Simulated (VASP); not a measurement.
# G0W0 gap of BN (Qingsongite) against strain, part 3 of 4

How does the quasiparticle gap of BN (Qingsongite) follow strain, and does the starting functional get the slope right? The cell is of the zinc-blende type, one of the forms listed for this formula. The start is a cell from a database of measured crystal structures.

VASP 6.6.1, plane waves and PAW; the level of theory is named at each step.

So far, quasiparticle gap on the mesh (eV): step 4 (G0W0) 5.95. Also gap on the k-mesh (eV): step 3 (empty bands) 4.46; step 5 (ground state of a strained cell, scale 0.94) 4.53.

## 7. G0W0, scale 0.94

This step: G0W0 on PBE; plane waves and PAW (N_GW, B_GW) (VASP 6.6.1).

G0W0 on the strained cell, with unchanged settings.

Input file INCAR:

```
SYSTEM = BN
PREC = Accurate
ENCUT = 450
ISMEAR = 0
SIGMA = 0.01
LREAL = .FALSE.
GGA = PE
NBANDS = 56
ALGO = EVGW0
NELMGW = 1
ENCUTGW = 150
NOMEGA = 48
PRECFOCK = Fast
NBANDSGW = 16
LWAVE = .FALSE.
LCHARG = .FALSE.
```

Input file POSCAR:

```
BN
1.0
    0.0000000000      1.7706018915      1.7706018915
    1.7706018915      0.0000000000      1.7706018915
    1.7706018915      1.7706018915      0.0000000000
N B
1 1
Direct
    0.7500000000      0.7500000000      0.7500000000
    0.0000000000      0.0000000000      0.0000000000
```

Input file KPOINTS:

```
Automatic mesh
0
Gamma
8 8 8
0 0 0
```

PAW data sets: N_GW and B_GW (PBE family, release 64).

Started as:

```console
> mpirun -np 8 vasp_std
```

Log:

```text
[banner, memory and clock lines left out]
running    8 mpi-ranks, on    1 nodes
[...]
[... a notice as in an earlier step ...]

 [... a notice as in an earlier step ...]

 LDA part: xc-table for (Slater+PW92), standard interpolation
 found WAVECAR, reading the header
 POSCAR, INCAR and KPOINTS ok, starting setup
[...]
reading WAVECAR
 the WAVECAR file was read successfully
 initial charge from wavefunction
 available memory per node:     34.20 GB, setting MAXMEM to     35025

 The Fermi energy was updated, please check that it is located mid-gap
 values below the HOMO (VB) or above the LUMO (CB) will cause erroneous energies
 E-fermi :  10.5084

 calculate exact exchange contribution
 the WAVEDER file was read successfully
energies w=
    0.000    0.000    1.234    0.000    2.462    0.000    3.681    0.000
    4.886    0.000    6.073    0.000    7.241    0.000    8.388    0.000
    9.515    0.000   10.620    0.000   11.705    0.000   12.773    0.000
[...]
total number of BLAS operations        301.05 Gflops
NQ=  25    0.5000    0.3750    0.1250,
|.........|.........|.........|.........|.........|.........|.........|.........
 performed      18116000 updates of chi_q(r,r)
 total number of BLAS operations        316.93 Gflops
NQ=  26   -0.3750    0.3750    0.1250,
|.........|.........|.........|.........|.........|.........|.........|.........
 performed      19246000 updates of chi_q(r,r)
 total number of BLAS operations        336.07 Gflops
NQ=  27   -0.2500    0.3750    0.1250,
|.........|.........|.........|.........|.........|.........|.........|.........
 performed      20161000 updates of chi_q(r,r)
 total number of BLAS operations        352.24 Gflops
NQ=  28   -0.3750    0.5000    0.1250,
|.........|.........|.........|.........|.........|.........|.........|.........
 performed      20870000 updates of chi_q(r,r)
 total number of BLAS operations        362.25 Gflops
NQ=  29   -0.2500    0.5000    0.2500,
|.........|.........|.........|.........|.........|.........|.........|.........
 performed      21362000 updates of chi_q(r,r)
 total number of BLAS operations        369.88 Gflops
 resolving degeneracies of screened two electron integrals

 calculate QP shifts <psi_nk| G(iteration)W_0 |psi_nk>: iteration 1
 entering main loop
```

Run time: 32 s. Hardware: 8 MPI ranks of Intel Xeon 6975P-C (Granite Rapids), shared host; peak memory 1.4 GiB; 3.6 min of CPU time.

OUTCAR, selected parts (step 7):

```text
 QP shifts <psi_nk| G(iteration)W_0 |psi_nk>: iteration 1
 for sc-GW calculations column KS-energies equals QP-energies in previous step
 and V_xc(KS)=  KS-energies - (<T + V_ion + V_H > + <T+V_H+V_ion>^1  + <V_x>^1)
 k-point   1 :       0.0000    0.0000    0.0000
  band No.  KS-energies  QP-energies   sigma(KS)   V_xc(KS)     V^pw_x(r,r')   Z            occupation Imag(sigma)
      1     -12.7087     -14.7512     -18.2611     -15.6368     -26.8187       0.7783       2.0000       1.4751
      2       8.2450       7.4570     -19.4474     -18.4965     -22.1171       0.8287       2.0000       0.0907
      3       8.2450       7.4570     -19.4474     -18.4965     -22.1171       0.8287       2.0000       0.0907
      4       8.2450       7.4570     -19.4474     -18.4965     -22.1171       0.8287       2.0000       0.0907
      5      17.3644      18.7548     -12.3557     -14.0150      -7.2164       0.8379       0.0000      -0.1107
      6      17.3644      18.7548     -12.3557     -14.0150      -7.2164       0.8379       0.0000      -0.1107
      7      17.3644      18.7548     -12.3557     -14.0150      -7.2164       0.8379       0.0000      -0.1107
      8      19.6146      20.8359     -14.0993     -15.5943      -8.3602       0.8169       0.0000      -0.1451
    ...

[... 2 parts as in an earlier step ...]

[... 1 further part left out ...]
[key lines of the parts left out:]
E-fermi :  10.5084
```

The gap is now 6.043 eV, +96 meV against the unstrained cell.

## 8. Ground state of a strained cell, scale 0.97

This step: PBE; plane waves and PAW (N_GW, B_GW) (VASP 6.6.1).

The volume is scaled by 0.97, at the same cutoff, mesh and band count, and the chain is run again.

Input file INCAR:

```
SYSTEM = BN
PREC = Accurate
ENCUT = 450
EDIFF = 1E-08
NELM = 100
ISMEAR = 0
SIGMA = 0.01
LREAL = .FALSE.
ALGO = Normal
GGA = PE
NBANDS = 10
LORBIT = 11
LWAVE = .TRUE.
LCHARG = .FALSE.
KPAR = 8
```

Input file POSCAR:

```
BN
1.0
    0.0000000000      1.7892411759      1.7892411759
    1.7892411759      0.0000000000      1.7892411759
    1.7892411759      1.7892411759      0.0000000000
N B
1 1
Direct
    0.7500000000      0.7500000000      0.7500000000
    0.0000000000      0.0000000000      0.0000000000
```

KPOINTS is that of step 7.

Started as:

```console
> mpirun -np 8 vasp_std
```

Log:

```text
[... set-up lines as in an earlier step ...]
 entering main loop
       N       E                     dE             d eps       ncg     rms          rms(c)
DAV:   1     0.275840998454E+02    0.27584E+02   -0.49031E+03   580   0.791E+02
DAV:   2    -0.172931299647E+02   -0.44877E+02   -0.41280E+02   662   0.227E+02
DAV:   3    -0.184049196779E+02   -0.11118E+01   -0.11097E+01   730   0.338E+01
DAV:   4    -0.184093440587E+02   -0.44244E-02   -0.44240E-02   682   0.224E+00
[...]
DAV:  13    -0.174259290104E+02   -0.48487E-07   -0.24331E-08   670   0.149E-03    0.677E-05
DAV:  14    -0.174259290212E+02   -0.10792E-07   -0.66493E-10   384   0.271E-04    0.290E-05
DAV:  15    -0.174259290200E+02    0.11864E-08   -0.67856E-11   374   0.123E-04
   1 F= -.17425929E+02 E0= -.17425929E+02  d E =-.146913E-30
 writing wavefunctions
```

Wall time 1 s (8 MPI ranks); peak memory 0.84 GiB; 4 s of CPU time.

From OUTCAR (step 8):

```text
  Total        0.8210986      0.8210986      0.8210986     -0.0000000      0.0000000     -0.0000000
  in kB      114.8336690    114.8336690    114.8336690     -0.0000000      0.0000000     -0.0000000
  external PRESSURE =     114.8336690 kB  Pullay stress =       0.0000000 kB

 POSITION                                       TOTAL-FORCE (eV/Angst)
 -----------------------------------------------------------------------------------
      2.68386      2.68386      2.68386         0.000000      0.000000      0.000000
      0.00000      0.00000      0.00000        -0.000000     -0.000000     -0.000000
 -----------------------------------------------------------------------------------
    total drift:                               -0.000001     -0.000001     -0.000001

  FREE ENERGIE OF THE ION-ELECTRON SYSTEM (eV)
  ---------------------------------------------------
  free  energy   TOTEN  =       -17.4259290200 eV

  energy  without entropy=      -17.4259290200  energy(sigma->0) =      -17.42592902

[... 1 part as in an earlier step ...]

[... 2 further parts left out ...]
[key lines of the parts left out:]
E-fermi :   7.9209
```

The run ends at a pressure of 11.48 GPa.

## 9. Empty bands, scale 0.97

The empty bands are made again, for the run that follows.

Input file INCAR:

```
SYSTEM = BN
PREC = Accurate
ENCUT = 450
ISMEAR = 0
SIGMA = 0.01
LREAL = .FALSE.
GGA = PE
NBANDS = 56
ALGO = Exact
NELM = 1
LWAVE = .TRUE.
LCHARG = .FALSE.
LOPTICS = .TRUE.
NEDOS = 1000
CSHIFT = 0.1
```

POSCAR is that of step 8.

KPOINTS is that of step 8.

Started as:

```console
> mpirun -np 8 vasp_std
```

Log:

```text
[... set-up lines as in an earlier step ...]
 entering main loop
       N       E                     dE             d eps       ncg     rms          rms(c)
DIA:   1    -0.174259290194E+02   -0.17426E+02    0.00000E+00     0   0.000E+00
   1 F= -.17425929E+02 E0= -.17425929E+02  d E =-.179795E-40
 writing wavefunctions
 optical routines
 imaginary and real dielectric function
 recalculating local potential from charge density
 direction            1
 direction            2
 direction            3
```

Wall time 1.4 s (8 MPI ranks); peak memory 0.79 GiB.

Parts of OUTCAR (step 9):

```text
  Total        0.8211113      0.8211113      0.8211113      0.0000000      0.0000000      0.0000000
  in kB      114.8354396    114.8354396    114.8354396      0.0000000      0.0000000      0.0000000
  external PRESSURE =     114.8354396 kB  Pullay stress =       0.0000000 kB

  FREE ENERGIE OF THE ION-ELECTRON SYSTEM (eV)
  ---------------------------------------------------
  free  energy   TOTEN  =       -17.4259290194 eV

  energy  without entropy=      -17.4259290194  energy(sigma->0) =      -17.42592902

[... 3 parts as in an earlier step ...]

[... 1 further part left out ...]
[key lines of the parts left out:]
E-fermi :   7.9344
```

## 10. G0W0, scale 0.97

This step: G0W0 on PBE; plane waves and PAW (N_GW, B_GW) (VASP 6.6.1).

Input file INCAR:

```
SYSTEM = BN
PREC = Accurate
ENCUT = 450
ISMEAR = 0
SIGMA = 0.01
LREAL = .FALSE.
GGA = PE
NBANDS = 56
ALGO = EVGW0
NELMGW = 1
ENCUTGW = 150
NOMEGA = 48
PRECFOCK = Fast
NBANDSGW = 16
LWAVE = .FALSE.
LCHARG = .FALSE.
```

POSCAR is that of step 9.

KPOINTS is that of step 9.

Started as:

```console
> mpirun -np 8 vasp_std
```

Log:

```text
[banner, memory and clock lines left out]
running    8 mpi-ranks, on    1 nodes
[...]
[... a notice as in an earlier step ...]

 [... a notice as in an earlier step ...]

 LDA part: xc-table for (Slater+PW92), standard interpolation
 found WAVECAR, reading the header
 POSCAR, INCAR and KPOINTS ok, starting setup
[...]
reading WAVECAR
 the WAVECAR file was read successfully
 initial charge from wavefunction
 available memory per node:     34.08 GB, setting MAXMEM to     34899

 The Fermi energy was updated, please check that it is located mid-gap
 values below the HOMO (VB) or above the LUMO (CB) will cause erroneous energies
 E-fermi :  10.0898

 calculate exact exchange contribution
 the WAVEDER file was read successfully
energies w=
    0.000    0.000    1.209    0.000    2.414    0.000    3.609    0.000
    4.790    0.000    5.954    0.000    7.100    0.000    8.224    0.000
    9.329    0.000   10.412    0.000   11.476    0.000   12.523    0.000
[...]
total number of BLAS operations        320.70 Gflops
NQ=  25    0.5000    0.3750    0.1250,
|.........|.........|.........|.........|.........|.........|.........|.........
 performed      18116000 updates of chi_q(r,r)
 total number of BLAS operations        338.76 Gflops
NQ=  26   -0.3750    0.3750    0.1250,
|.........|.........|.........|.........|.........|.........|.........|.........
 performed      19246000 updates of chi_q(r,r)
 total number of BLAS operations        359.60 Gflops
NQ=  27   -0.2500    0.3750    0.1250,
|.........|.........|.........|.........|.........|.........|.........|.........
 performed      20161000 updates of chi_q(r,r)
 total number of BLAS operations        375.78 Gflops
NQ=  28   -0.3750    0.5000    0.1250,
|.........|.........|.........|.........|.........|.........|.........|.........
 performed      20870000 updates of chi_q(r,r)
 total number of BLAS operations        387.79 Gflops
NQ=  29   -0.2500    0.5000    0.2500,
|.........|.........|.........|.........|.........|.........|.........|.........
 performed      21362000 updates of chi_q(r,r)
 total number of BLAS operations        395.41 Gflops
 resolving degeneracies of screened two electron integrals

 calculate QP shifts <psi_nk| G(iteration)W_0 |psi_nk>: iteration 1
 entering main loop
```

It took 32 s on 8 MPI ranks; peak memory 1.4 GiB; 3.5 min of CPU time.

From OUTCAR (step 10):

```text
 QP shifts <psi_nk| G(iteration)W_0 |psi_nk>: iteration 1
 for sc-GW calculations column KS-energies equals QP-energies in previous step
 and V_xc(KS)=  KS-energies - (<T + V_ion + V_H > + <T+V_H+V_ion>^1  + <V_x>^1)
 k-point   1 :       0.0000    0.0000    0.0000
  band No.  KS-energies  QP-energies   sigma(KS)   V_xc(KS)     V^pw_x(r,r')   Z            occupation Imag(sigma)
      1     -12.7410     -14.7594     -18.1513     -15.5605     -26.6546       0.7791       2.0000       1.4755
      2       7.8430       7.0646     -19.3311     -18.3893     -21.9793       0.8266       2.0000       0.0899
      3       7.8430       7.0646     -19.3311     -18.3893     -21.9793       0.8266       2.0000       0.0899
      4       7.8430       7.0646     -19.3311     -18.3893     -21.9793       0.8266       2.0000       0.0899
      5      16.8104      18.1805     -12.2575     -13.8970      -7.1240       0.8357       0.0000      -0.1108
      6      16.8104      18.1805     -12.2575     -13.8970      -7.1240       0.8357       0.0000      -0.1108
      7      16.8104      18.1805     -12.2575     -13.8970      -7.1240       0.8357       0.0000      -0.1108
      8      18.6862      19.8926     -14.0359     -15.5149      -8.3887       0.8157       0.0000      -0.1406
    ...

[... 2 parts as in an earlier step ...]

[... 1 further part left out ...]
[key lines of the parts left out:]
E-fermi :  10.0898
```

The gap is now 5.995 eV, +49 meV against the unstrained cell.

## 11. Ground state of a strained cell, scale 1.03

This step: PBE; plane waves and PAW (N_GW, B_GW) (VASP 6.6.1).

The volume is scaled by 1.03, at the same cutoff, mesh and band count, and the chain is run again.

Input file INCAR:

```
SYSTEM = BN
PREC = Accurate
ENCUT = 450
EDIFF = 1E-08
NELM = 100
ISMEAR = 0
SIGMA = 0.01
LREAL = .FALSE.
ALGO = Normal
GGA = PE
NBANDS = 10
LORBIT = 11
LWAVE = .TRUE.
LCHARG = .FALSE.
KPAR = 8
```

Input file POSCAR:

```
BN
1.0
    0.0000000000      1.8253972035      1.8253972035
    1.8253972035      0.0000000000      1.8253972035
    1.8253972035      1.8253972035      0.0000000000
N B
1 1
Direct
    0.7500000000      0.7500000000      0.7500000000
    0.0000000000      0.0000000000      0.0000000000
```

KPOINTS is that of step 10.

Started as:

```console
> mpirun -np 8 vasp_std
```

Log:

```text
[... set-up lines as in an earlier step ...]
 entering main loop
       N       E                     dE             d eps       ncg     rms          rms(c)
DAV:   1     0.255435046628E+02    0.25544E+02   -0.48985E+03   580   0.784E+02
DAV:   2    -0.173691219281E+02   -0.42913E+02   -0.40941E+02   700   0.231E+02
DAV:   3    -0.183314481446E+02   -0.96233E+00   -0.96020E+00   726   0.308E+01
DAV:   4    -0.183357424240E+02   -0.42943E-02   -0.42931E-02   696   0.220E+00
[...]
DAV:  13    -0.174421245071E+02   -0.52932E-07   -0.27493E-08   666   0.161E-03    0.749E-05
DAV:  14    -0.174421245210E+02   -0.13835E-07   -0.95577E-10   420   0.315E-04    0.298E-05
DAV:  15    -0.174421245200E+02    0.93513E-09   -0.81488E-11   374   0.140E-04
   1 F= -.17442125E+02 E0= -.17442125E+02  d E =-.453564-112
 writing wavefunctions
```

It took 1 s on 8 MPI ranks; peak memory 0.83 GiB.

OUTCAR, selected parts (step 11):

```text
  Total       -0.8509580     -0.8509580     -0.8509580      0.0000000     -0.0000000      0.0000000
  in kB     -112.0770188   -112.0770188   -112.0770188      0.0000000     -0.0000000      0.0000000
  external PRESSURE =    -112.0770188 kB  Pullay stress =       0.0000000 kB

 POSITION                                       TOTAL-FORCE (eV/Angst)
 -----------------------------------------------------------------------------------
      2.73810      2.73810      2.73810         0.000000      0.000000     -0.000000
      0.00000      0.00000      0.00000        -0.000000     -0.000000      0.000000
 -----------------------------------------------------------------------------------
    total drift:                               -0.000001     -0.000001     -0.000001

  FREE ENERGIE OF THE ION-ELECTRON SYSTEM (eV)
  ---------------------------------------------------
  free  energy   TOTEN  =       -17.4421245200 eV

  energy  without entropy=      -17.4421245200  energy(sigma->0) =      -17.44212452

[... 1 part as in an earlier step ...]

[... 2 further parts left out ...]
[key lines of the parts left out:]
E-fermi :   7.2616
```

The run ends at a pressure of -11.21 GPa.

## 12. Empty bands, scale 1.03

The empty bands are made again, for the run that follows.

Input file INCAR:

```
SYSTEM = BN
PREC = Accurate
ENCUT = 450
ISMEAR = 0
SIGMA = 0.01
LREAL = .FALSE.
GGA = PE
NBANDS = 56
ALGO = Exact
NELM = 1
LWAVE = .TRUE.
LCHARG = .FALSE.
LOPTICS = .TRUE.
NEDOS = 1000
CSHIFT = 0.1
```

POSCAR is that of step 11.

KPOINTS is that of step 11.

Started as:

```console
> mpirun -np 8 vasp_std
```

Log:

```text
[... set-up lines as in an earlier step ...]
 entering main loop
       N       E                     dE             d eps       ncg     rms          rms(c)
DIA:   1    -0.174421245197E+02   -0.17442E+02    0.00000E+00     0   0.000E+00
   1 F= -.17442125E+02 E0= -.17442125E+02  d E =-.359710E-16
 writing wavefunctions
 optical routines
 imaginary and real dielectric function
 recalculating local potential from charge density
 direction            1
 direction            2
 direction            3
```

Run time: 1.4 s. Hardware: 8 MPI ranks; peak memory 0.81 GiB; 6.6 s of CPU time.

OUTCAR, selected parts (step 12):

```text
  Total       -0.8509445     -0.8509445     -0.8509445     -0.0000000      0.0000000     -0.0000000
  in kB     -112.0752345   -112.0752345   -112.0752345     -0.0000000      0.0000000     -0.0000000
  external PRESSURE =    -112.0752345 kB  Pullay stress =       0.0000000 kB

 POSITION                                       TOTAL-FORCE (eV/Angst)
 -----------------------------------------------------------------------------------
      2.73810      2.73810      2.73810         0.000000      0.000000      0.000000
      0.00000      0.00000      0.00000        -0.000000     -0.000000     -0.000000
 -----------------------------------------------------------------------------------
    total drift:                               -0.000001     -0.000001     -0.000001

  FREE ENERGIE OF THE ION-ELECTRON SYSTEM (eV)
  ---------------------------------------------------
  free  energy   TOTEN  =       -17.4421245197 eV

  energy  without entropy=      -17.4421245197  energy(sigma->0) =      -17.44212452

[... 2 parts as in an earlier step ...]

[... 1 further part left out ...]
[key lines of the parts left out:]
E-fermi :   7.1565
```

[end of part 3 of 4]

[Lines on the potential files, build, host, timing and source positions are cut from VASP's logs without a mark.]

[Logs are printed without paths, hosts, clocks, repeated set-up lines and the standing remarks that a program may print on its own settings, such as how far it seeks lower states.]

[Hosts, paths, dates, database ids (printed as entryN), source tags and the programs' standing remarks are cut or masked in the printed files.]

[Pressures printed for these runs are not shown converged in the cutoff: they can be off by several GPa and have the wrong sign.]

[In band tables of VASP the shares of atoms and orbitals are scaled to a sum of 1 inside the atoms' spheres.]
